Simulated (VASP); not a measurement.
The system is PrH2Ir.

```
Pr H Ir
1.0
     3.45554    0.00000    0.00000
     0.00000    3.45554    0.00000
     0.00000    0.00000    4.73379
Pr H Ir
1 2 1
Direct
  0.50000 0.50000 0.50000
  0.00000 0.00000 0.50000
  0.50000 0.50000 0.00000
  0.00000 0.00000 0.00000
```

The cell was built from a structure type or drawn by symmetry, and may not be a known phase.

* Program: VASP 6.6.1
* Task: relaxation of cell and atoms
* Functional: PBE
* Potentials or basis: VASP PAW PBE potentials, release 64 (Pr, H, Ir)
* Cutoff: 600 eV
* k mesh: 6 × 6 × 4
* Occupations: gaussian, width 0.1 eV
* Spin: no spin polarisation

At the start: pressure -18.8 GPa; volume 14.13 Å³/atom.

Q: Where does the relaxation end?

A: Over 15 steps the energy falls by 249.4 meV/atom and the volume is 10.87 Å³/atom (-23.1 %); space group P4/mmm (No. 123, to 0.1 Å) before and after.

The path:
```csv
step,energy change (eV),largest force (eV/Å),pressure (GPa),volume (Å³)
1,0.0000,0.0000,-18.80,56.52
2,-0.8856,0.0000,1.65,44.01
3,-0.8893,0.0000,-0.17,44.60
4,-0.8889,0.0000,-0.85,44.82
5,-0.8994,0.0000,-0.76,44.61
6,-0.9092,0.0000,-0.34,44.22
7,-0.9442,0.0000,0.40,43.38
8,-0.9342,0.0000,7.09,41.50
9,-0.9792,0.0000,2.80,42.70
10,-0.9784,0.0000,4.64,42.13
11,-0.9830,0.0000,3.80,42.39
12,-0.9893,0.0000,3.00,42.59
13,-0.9906,0.0000,2.40,42.75
14,-0.9942,0.0000,1.64,42.97
15,-0.9975,0.0000,0.08,43.46
```

Final structure:
```cif
data_structure
_symmetry_space_group_name_H-M 'P 1'
_symmetry_Int_Tables_number 1
_cell_length_a 3.0212
_cell_length_b 3.0212
_cell_length_c 4.7613
_cell_angle_alpha 90.000
_cell_angle_beta 90.000
_cell_angle_gamma 90.000
_cell_volume 43.46
loop_
_atom_site_label
_atom_site_type_symbol
_atom_site_fract_x
_atom_site_fract_y
_atom_site_fract_z
_atom_site_occupancy
Pr1 Pr 0.50000 0.50000 0.50000 1
H1 H 0.00000 0.00000 0.50000 1
H2 H 0.50000 0.50000 0.00000 1
Ir1 Ir 0.00000 0.00000 0.00000 1
```

Caveat: the electronic state changed during the relaxation; the volume moved by over 15 % at a fixed basis, so the end points are rough; semilocal functionals describe open f shells poorly, which spoils levels, moments and volumes.

Run time: the PBE cell relaxation behind this (4 atoms in its input) took 5.4 min on one MPI rank of Intel Xeon 6975P-C (Granite Rapids). The command was `mpirun -np 1 vasp_std > vasp.out`. The host was shared with other jobs, which can slow a run.
